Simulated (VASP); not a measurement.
Computed with r2SCAN meta-GGA, VASP's PBE PAW potentials (set 64) (plane waves; VASP). For the first row: Settings: 520 eV cut-off, 10×10×10 Γ-centred mesh, first-order Methfessel-Paxton smearing of 0.10 eV, potentials K_sv.

| system | energy (eV/atom) |
|---|---|
| K (bcc) | -6.0084 |
| K atom | -5.1717 |

Atoms are spin-polarised in a large box without symmetry, with the spin fixed by Hund's rule, and may not be in the lowest state of each functional; no zero-point energy is added.

Q: From the energies in the table, work out the cohesive energy per atom of K. How does it compare with the measured value?

A: The references average (1×(-5.1717))/1 = -5.1717 eV, so the cohesive energy is -5.1717 − (-6.0084) = 0.837 eV/atom. Measured: 0.940 eV/atom at 0 K (as given by Gábor I. Csonka et al., Physical Review B (2009), arXiv:0903.4037; from 0 K enthalpies of formation; zero-point vibration energy (9/8 kB θD) added).

The solid is elemental K in the bcc structure.
